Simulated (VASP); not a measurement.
# Ca8F17 (a cell with a defect) in VASP: notebook

Runs on Ca8F17 (a cell with a defect). Level: PBE0. Tasks: single point.

Everything below comes from runs of VASP 6.6.1. Logs are shortened: lines on timing, memory, paths and dates and some standing lists are left out, and cuts for length are marked.

## Step 1: The cell of the first run

The cell holds a defect, 25 atoms: a = 7.793 Å, b = 7.793 Å, c = 7.793 Å, α = 60.00°, β = 60.00°, γ = 60.00°.

## Step 2: Single point, PBE0, collinear spin

POSCAR

```
Ca8F17
1.0
    0.0000000000      5.5104352200      5.5104352200
    5.5104352200      0.0000000000      5.5104352200
    5.5104352200      5.5104352200      0.0000000000
Ca F
8 17
Direct
    0.0012814233     -0.0071260173      0.0012814233
    0.0012814233     -0.0071260173      0.5045631706
    0.0053477979      0.4839566062      0.0053477979
   -0.0062746469      0.5006424696      0.5028160886
    0.5045631706     -0.0071260173      0.0012814233
    0.5037864723     -0.0113594169      0.5037864723
    0.5028160886      0.5006424696     -0.0062746469
    0.5028160886      0.5006424696      0.5028160886
    0.1277330087      0.1168009739      0.1277330087
    0.3736849815      0.3789450554      0.3736849815
    0.1353705381      0.1260721670      0.6192786474
    0.3877271996      0.3638112968      0.8742307518
    0.1159005450      0.6156321261      0.1159005450
    0.3798735713      0.8714899778      0.3798735713
    0.1159005450      0.6156321261      0.6525667839
    0.3798735713      0.8714899778      0.8687628797
    0.6192786474      0.1260721670      0.1353705381
    0.8742307518      0.3638112968      0.3877271996
    0.6192786474      0.1260721670      0.6192786474
    0.8742307518      0.3638112968      0.8742307518
    0.6525667839      0.6156321261      0.1159005450
    0.8687628797      0.8714899778      0.3798735713
    0.6262736398      0.6211790805      0.6262736398
    0.8691452187      0.8925643438      0.8691452187
    0.2733265020      0.6800204940      0.2733265020
```

INCAR.step1

```
SYSTEM = Ca8F17
  ALGO = Normal
  EDIFF = 1E-5
  ENCUT = 520
  GGA = PE
  ISIF = 2
  ISMEAR = -1
  ISPIN = 2
  LASPH = .TRUE.
  LCHARG = .FALSE.
  LORBIT = 11
  LREAL = Auto
  LUSENCCL = .FALSE.
  LWAVE = .TRUE.
  MAGMOM = 0 0 0 0 0 0 0 0 0.01 0.36 0 0 0 0.01 0 0.01 0 0 0 0 0 0.01 0 0 0.68
  NBANDS = 122
  NELM = 150
  NUPDOWN = 1.0
  PREC = Accurate
  SIGMA = 0.01
```

INCAR.step2

```
SYSTEM = Ca8F17
  AEXX = 0.25
  ALGO = Normal
  EDIFF = 1E-7
  ENCUT = 520
  GGA = PE
  ISIF = 2
  ISMEAR = -1
  ISPIN = 2
  ISTART = 1
  LASPH = .TRUE.
  LCHARG = .FALSE.
  LHFCALC = .TRUE.
  LORBIT = 11
  LREAL = Auto
  LUSENCCL = .FALSE.
  LWAVE = .FALSE.
  MAGMOM = 0 0 0 0 0 0 0 0 0.01 0.36 0 0 0 0.01 0 0.01 0 0 0 0 0 0.01 0 0 0.68
  NBANDS = 122
  NELM = 150
  NUPDOWN = 1.0
  PREC = Accurate
  PRECFOCK = Fast
  SIGMA = 0.01
```

KPOINTS

```
k-points
0
G
  1 1 1
  0 0 0
```

Potentials or basis: VASP PAW PBE potentials, release 64 (Ca_sv, F).

Started as:

```sh
$ cat potpaw_PBE.64/Ca_sv/POTCAR potpaw_PBE.64/F/POTCAR > POTCAR
$ cp INCAR.step1 INCAR
$ mpirun -np 1 vasp_gam > vasp.out
$ cp INCAR.step2 INCAR
$ mpirun -np 1 vasp_gam > vasp.out
```

OUTCAR:

```text
SYSTEM = Ca8F17
   AEXX = 0.25
   EDIFF = 1E-7
   ENCUT = 520
   GGA = PE
   ISIF = 2
   ISMEAR = -1
   ISPIN = 2
   ISTART = 1
   LASPH = .TRUE.
   LHFCALC = .TRUE.
   LORBIT = 11
   LREAL = Auto
   NELM = 150
   NUPDOWN = 1.0
   PREC = Accurate
   PRECFOCK = Fast

 ion  position               nearest neighbor table
   1  0.001  0.993  0.001-  24 2.32  20 2.36   9 2.40  13 2.41  22 2.41  16 2.41  17 2.43  11 2.43

   2  0.001  0.993  0.505-  24 2.32  18 2.36   9 2.40  15 2.41  22 2.41  14 2.41  11 2.43  19 2.43

   3  0.005  0.484  0.005-  15 2.25  21 2.25  13 2.25   9 2.34  20 2.43  12 2.43  18 2.43
   4  0.994  0.501  0.503-  23 2.34  22 2.36  18 2.36  20 2.36  11 2.39  10 2.42  13 2.47  15 2.47

   5  0.505  0.993  0.001-  24 2.32  12 2.36   9 2.40  21 2.41  16 2.41  14 2.41  17 2.43  19 2.43

   6  0.504  0.989  0.504-  14 2.32  16 2.32  22 2.32  23 2.34  19 2.35  17 2.35  11 2.35  10 2.48
[... 5 lines left out ...]
   9  0.128  0.117  0.128-   3 2.34   2 2.40   5 2.40   1 2.40
  10  0.374  0.379  0.374-   4 2.42   7 2.42   8 2.42   6 2.48
  11  0.135  0.126  0.619-   6 2.35   4 2.39   1 2.43   2 2.43
  12  0.388  0.364  0.874-   5 2.36   7 2.36   8 2.36   3 2.43
  13  0.116  0.616  0.116-   3 2.25   1 2.41   4 2.47   7 2.47
  14  0.380  0.871  0.380-   6 2.32   8 2.36   2 2.41   5 2.41
  15  0.116  0.616  0.653-   3 2.25   2 2.41   8 2.47   4 2.47
  16  0.380  0.871  0.869-   6 2.32   7 2.36   5 2.41   1 2.41
  17  0.619  0.126  0.135-   6 2.35   7 2.39   1 2.43   5 2.43
  18  0.874  0.364  0.388-   2 2.36   4 2.36   8 2.36   3 2.43
  19  0.619  0.126  0.619-   6 2.35   8 2.39   2 2.43   5 2.43
  20  0.874  0.364  0.874-   1 2.36   4 2.36   7 2.36   3 2.43
  21  0.653  0.616  0.116-   3 2.25   5 2.41   8 2.47   7 2.47
  22  0.869  0.871  0.380-   6 2.32   4 2.36   2 2.41   1 2.41
  23  0.626  0.621  0.626-   8 2.34   7 2.34   4 2.34   6 2.34
  24  0.869  0.893  0.869-   2 2.32   5 2.32   1 2.32
  25  0.273  0.680  0.273-

  LATTYP: Found a face centered cubic cell.
 ALAT       =    11.0208704400

  Lattice vectors:

 A1 = (   0.0000000000,   5.5104352200,   5.5104352200)
 A2 = (   5.5104352200,   0.0000000000,   5.5104352200)
 A3 = (   5.5104352200,   5.5104352200,   0.0000000000)

Analysis of symmetry for initial positions (statically):
=====================================================================
 Subroutine PRICEL returns:
 Original cell was already a primitive cell.

 Routine SETGRP: Setting up the symmetry group for a
 face centered cubic supercell.

 Subroutine GETGRP returns: Found  6 space group operations
 (whereof  2 operations were pure point group operations)
 out of a pool of 48 trial point group operations.

The static configuration has the point symmetry C_1h.
 The point group associated with its full space group is C_3v.

Analysis of symmetry for dynamics (positions and initial velocities):
=====================================================================
 Subroutine PRICEL returns:
 Original cell was already a primitive cell.

 Routine SETGRP: Setting up the symmetry group for a
 face centered cubic supercell.

 Subroutine GETGRP returns: Found  6 space group operations
 (whereof  2 operations were pure point group operations)
 out of a pool of 48 trial point group operations.

The dynamic configuration has the point symmetry C_1h.
 The point group associated with its full space group is C_3v.

Analysis of structural, dynamic, and magnetic symmetry:
=====================================================================
 Subroutine PRICEL returns:
 Original cell was already a primitive cell.

 Routine SETGRP: Setting up the symmetry group for a
 face centered cubic supercell.

 Subroutine GETGRP returns: Found  6 space group operations
 (whereof  2 operations were pure point group operations)
 out of a pool of 48 trial point group operations.

The overall configuration has the point symmetry C_1h.
 The point group associated with its full space group is C_3v.

 Subroutine INISYM returns: Found  6 space group operations
 (whereof  2 operations are pure point group operations),
 and found     1 'primitive' translations

----------------------------------------------------------------------------------------

                                     Primitive cell

[... 107 lines left out ...]
   LNONCOLLINEAR =      F non collinear calculations
   LSORBIT =      F    spin-orbit coupling
   LASPH  =      T    aspherical Exc in radial PAW
   ENCUT  =  520.0 eV  38.22 Ry    6.18 a.u.  14.49 14.49 14.49*2*pi/ulx,y,z
   NELM   =    150;   NELMIN=  2; NELMDL=  0     # of ELM steps
   EDIFF  = 0.1E-06   stopping-criterion for ELM
   LREAL  =      T    real-space projection
   EDIFFG = 0.1E-05   stopping-criterion for IOM
   NSW    =      0    number of steps for IOM
   IBRION =     -1    ionic relax: 0-MD 1-quasi-New 2-CG
   NFREE  =      0    steps in history (QN), initial steepest desc. (CG)
   ISIF   =      2    stress and relaxation
   ISYM   =      3    0-nonsym 1-usesym 2-fastsym
   POTIM  = 0.5000    time-step for ionic-motion
   TEBEG  =    0.0;   TEEND  =   0.0 temperature during run
   PSTRESS=    0.0 pullay stress
   NELECT =     199.0000    total number of electrons
   NUPDOWN=       1.0000    fix difference up-down
   EMIN   =  10.00;   EMAX   =-10.00  energy-range for DOS
   EFERMI =   0.00;   METHOD = LEGACY
   ISMEAR =    -1;   SIGMA  =   0.01  broadening in eV -4-tet -1-fermi 0-gaus
   EFERMI_NEDOS =   21; number of points for ismear=-14 and -15
   IALGO  =     38    algorithm
   IMIX   =      1    mixing-type and parameters
     AMIX     =   0.40;   BMIX     =  1.00
     AMIX_MAG =   1.60;   BMIX_MAG =  1.00
  volume/ion in A,a.u.               =      13.39        90.33
  Fermi-wavevector in a.u.,A,eV,Ry     =   1.376670  2.601530 25.786050  1.895221
  Thomas-Fermi vector in A             =   2.501894
   LORBIT       =     11    0 simple, 1 ext, 2 COOP (PROOUT), +10 PAW based schemes
   GGA     = PE    functional components
   LHFCALC =     T    Hartree Fock is set to
   PRECFOCK=fast      Normal, Fast or Accurate (Low or Medium for compatibility)
   ENCUT4O =  -1.0   cutoff for four orbital integrals eV
   NKREDX  =     1    reduce k-point grid by
   NKREDY  =     1    reduce k-point grid by
   NKREDZ  =     1    reduce k-point grid by
   AEXX    =    0.2500 exact exchange contribution
   HFSCREEN=    0.0000 screening length (either q_TF or 0.3 A-1)
   HFSCREENC=   0.0000 screening length for correlation (either q_TF or 0.3 A-1)
   ENCUTFOCK=  -1.0 apply spherical cutoff to Coloumb kernel
   IVDW    =     0    specifies the selected vdW correction
   LEPSILON=     F    determine dielectric tensor
   LRPA    =     F    only Hartree local field effects (RPA)
 spin polarized calculation
  energy-cutoff  :      520.00
  volume of cell :      334.65
 maximum number of plane-waves:      4545
 NGX is ok and might be reduce to    60
  NGX = 30; NGY = 30; NGZ = 30

 number of electron     199.0000014 magnetization       1.0000000

 Free energy of the ion-electron system (eV)
  ---------------------------------------------------
  ext. energy  EPLUGINS =         0.00000000
  ---------------------------------------------------
  free energy    TOTEN  =      -174.21096475 eV

  energy without entropy =     -174.21096475  energy(sigma->0) =     -174.21096475

 E-fermi :  -2.6109     XC(G=0):  -7.5639

 val. band max:       -2.9653591593   @ k =   0.0000   0.0000   0.0000
 cond. band min:       1.1568529195   @ k =   0.0000   0.0000   0.0000
 fundamental gap:      4.1222120788
 Fermi energy:        -2.6108555394

 spin component 1

 k-point     1 :       0.0000    0.0000    0.0000
  band No.  band energies     occupation
      1     -41.2394      1.00000
      2     -41.2209      1.00000
      3     -41.2209      1.00000
      4     -41.1400      1.00000
      5     -41.1248      1.00000
      6     -41.1248      1.00000
[... 103 lines left out ...]
    110       9.7899      0.00000
    111       9.8382      0.00000
 Fermi energy:        -2.6108555394

 spin component 2

 k-point     1 :       0.0000    0.0000    0.0000
  band No.  band energies     occupation
      1     -41.2411      1.00000
      2     -41.2230      1.00000
      3     -41.2230      1.00000
      4     -41.1403      1.00000
      5     -41.1250      1.00000
      6     -41.1250      1.00000
[... 103 lines left out ...]
    110       9.8045      0.00000
    111       9.8386      0.00000
 [bands above 111 left out]

------------------------ aborting loop because EDIFF is reached ----------------------------------------

  FORCE on cell =-STRESS in cart. coord.  units (eV):
  Direction    XX          YY          ZZ          XY          YZ          ZX
  --------------------------------------------------------------------------------------
  -------------------------------------------------------------------------------------
  Total       -0.3500933     -0.3500933     -0.3500933      0.6629807      0.6629807     -0.6629807
  in kB       -1.6761261     -1.6761261     -1.6761261      3.1741232      3.1741232     -3.1741232
  external PRESSURE =      -1.6761261 kB  Pullay stress =       0.0000000 kB

 VOLUME and BASIS-vectors are now :
 -----------------------------------------------------------------------------
  energy-cutoff  :      520.00
  volume of cell :      334.65
      direct lattice vectors                 reciprocal lattice vectors
     0.000000000  5.510435220  5.510435220    -0.090736935  0.090736935  0.090736935
     5.510435220  0.000000000  5.510435220     0.090736935 -0.090736935  0.090736935
     5.510435220  5.510435220  0.000000000     0.090736935  0.090736935 -0.090736935

 POSITION                                       TOTAL-FORCE (eV/Angst)
 -----------------------------------------------------------------------------------
      5.47823      0.01412      5.47823        -0.001728      0.013581     -0.001728
      8.25153      2.78742      5.47823        -0.013581      0.001728     -0.001728
      2.69628      0.05894      2.69628        -0.014350      0.014350     -0.014350
      5.52949      8.24659      8.23462        -0.006504      0.006504      0.013154
      5.47823      2.78742      8.25153        -0.001728      0.001728     -0.013581
      8.22392      5.55217      8.22392         0.004648     -0.004648      0.004648
[... 17 lines left out ...]
      9.70779      9.57874      9.70779        -0.003354      0.003354     -0.003354
      5.25336      3.01230      5.25336         0.045458     -0.045458      0.045458
 -----------------------------------------------------------------------------------
    total drift:                                0.000527     -0.000341     -0.000665

  FREE ENERGIE OF THE ION-ELECTRON SYSTEM (eV)
  ---------------------------------------------------
  free  energy   TOTEN  =      -174.2109647497 eV

  energy  without entropy=     -174.2109647497  energy(sigma->0) =     -174.21096475

 total charge

# of ion       s       p       d       tot
------------------------------------------
    1        2.013   5.869   0.165   8.047
    2        2.013   5.869   0.165   8.047
    3        2.019   5.878   0.194   8.090
    4        2.014   5.870   0.170   8.053
    5        2.013   5.869   0.165   8.047
    6        2.018   5.876   0.187   8.082
[... 17 lines left out ...]
   24        1.741   4.424   0.000   6.164
   25        1.768   4.187   0.000   5.955
--------------------------------------------------
tot         45.750 121.825   1.384 168.960

 magnetization (x)

# of ion       s       p       d       tot
------------------------------------------
    1       -0.000  -0.000  -0.000  -0.000
    2       -0.000  -0.000  -0.000  -0.000
    3       -0.000   0.000  -0.000  -0.000
    4       -0.000  -0.000  -0.001  -0.002
    5       -0.000  -0.000  -0.000  -0.000
    6       -0.000   0.001   0.002   0.003
[... 17 lines left out ...]
   24        0.000  -0.000   0.000  -0.000
   25        0.006   0.588   0.000   0.594
--------------------------------------------------
tot          0.012   0.933  -0.002   0.942
```

Run time: 7.9 min. Hardware: 1 × NVIDIA H100 80GB with 1 thread of AMD EPYC 7R13 (Zen 3), shared host; peak memory 1.4 GiB.

What came out:

| Property | Result |
| --- | --- |
| Free energy | -174.2110 eV |
| Pressure | -0.2 GPa |
| Largest force | 0.079 eV/Å |
| Net moment | 1.00 μB per cell |
| Site moments | Ca -0.00, +0.00 (each value once); F +0.01, +0.32, +0.00, -0.00, +0.59 (each value once) μB |
| Valence electrons inside the program's atomic spheres | Ca 8.05, 8.09, 8.08 (each value once); F 6.16, 6.07, 6.17, 5.96 (each value once) |

Forces in eV/Å, atoms in the order of the input:
```
Ca  -0.002  0.014 -0.002
Ca  -0.014  0.002 -0.002
Ca  -0.014  0.014 -0.014
Ca  -0.007  0.007  0.013
Ca  -0.002  0.002 -0.014
Ca   0.005 -0.005  0.005
Ca   0.013  0.007 -0.007
Ca  -0.007 -0.013 -0.007
F   -0.009  0.009 -0.009
F   -0.045  0.045 -0.045
F    0.009 -0.009 -0.005
F    0.002 -0.002  0.004
F    0.015  0.013  0.015
F   -0.008 -0.013 -0.008
F   -0.013 -0.015  0.015
F    0.013  0.008 -0.008
F   -0.005 -0.009  0.009
F    0.004 -0.002  0.002
F    0.009  0.005  0.009
F    0.002 -0.004  0.002
F    0.015 -0.015 -0.013
F   -0.008  0.008  0.013
F    0.002 -0.002  0.002
F   -0.003  0.003 -0.003
F    0.045 -0.045  0.045
```

Caveat: the k points lie up to 0.99 Å⁻¹ apart, too coarse for converged energies, forces and pressures; the PAW data sets were made with another functional, which shifts forces and pressure a little; the total moment is fixed, so each spin has its own Fermi level and the state may be an excited one.

[end of part 1 of 2]
